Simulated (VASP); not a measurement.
Write the native input for VASP 6.6.1 that does the following.

- Task: single point
- Functional: PBE
- Potentials or basis: VASP PAW PBE potentials, release 64 (Pt, Sc_sv)
- Cutoff: 520 eV
- k mesh: 2 × 2 × 2
- Occupations: methfessel-paxton, width 0.15 eV
- Spin: no spin polarisation
- Dipole correction: no
- Further INCAR settings: LREAL = Auto; ALGO = Fast; EDIFF = 1e-07; NBANDS = 92

The structure of Sc8Pt7 (a cell with a defect) lies in POSCAR:

```
Sc8Pt7
1.0
    6.5570800000      0.0000000000      0.0000000000
    0.0000000000      6.5570800000      0.0000000000
    0.0000000000      0.0000000000      6.5570800000
Pt Sc
7 8
Direct
   -0.0130577940      0.0061050041      0.0053780036
    0.0072413330      0.0214223404      0.5058777688
    0.0141056690      0.5039601469     -0.0057086386
   -0.0059303836      0.4749336595      0.4928228724
    0.5004807018     -0.0824450823     -0.0008241473
    0.5068094335      0.0061112568      0.4857621075
    0.4954850330      0.5039541991      0.5126733241
    0.2497286902      0.2459933385      0.2492200797
    0.2514363101      0.2455072990      0.7501367987
    0.2387507854      0.7509420352      0.2614563190
    0.2397458930      0.7519074039      0.7384399763
    0.7502493488      0.2468324315      0.2489423646
    0.7505136433      0.2460082842      0.7484058453
    0.7630138720      0.7500867764      0.2617081079
    0.7627504926      0.7509156515      0.7374206202
```

The input as run:

INCAR

```
  ALGO = Fast
  EDIFF = 1E-7
  ENCUT = 520
  GGA = PE
  ISIF = 2
  ISMEAR = 1
  LASPH = True
  LCHARG = True
  LELF = True
  LREAL = Auto
  LVHAR = True
  LWAVE = False
  NBANDS = 92
  NELM = 80
  PREC = Accurate
  SIGMA = 0.15
```

KPOINTS

```
k-points
0
Gamma
  2 2 2
```

Potentials or basis: VASP PAW PBE potentials, release 64 (Pt, Sc_sv).

The run is started by

```bash
$ cat potpaw_PBE.64/Pt/POTCAR potpaw_PBE.64/Sc_sv/POTCAR > POTCAR
$ mpirun -np 1 vasp_std > vasp.out
```

It gave:

The pressure is 3.9 GPa, the largest force is 1.427 eV/Å and the band gap on the k mesh is none (metal or under the smearing width).

Caveat: the k mesh is coarse (spacing up to 0.48 Å⁻¹), so the values aren't converged.

Run time: 7.1 min on 1 thread of AMD EPYC 9R45 96-Core Processor (Zen 5), with other jobs on the host, peak memory 0.4 GiB.
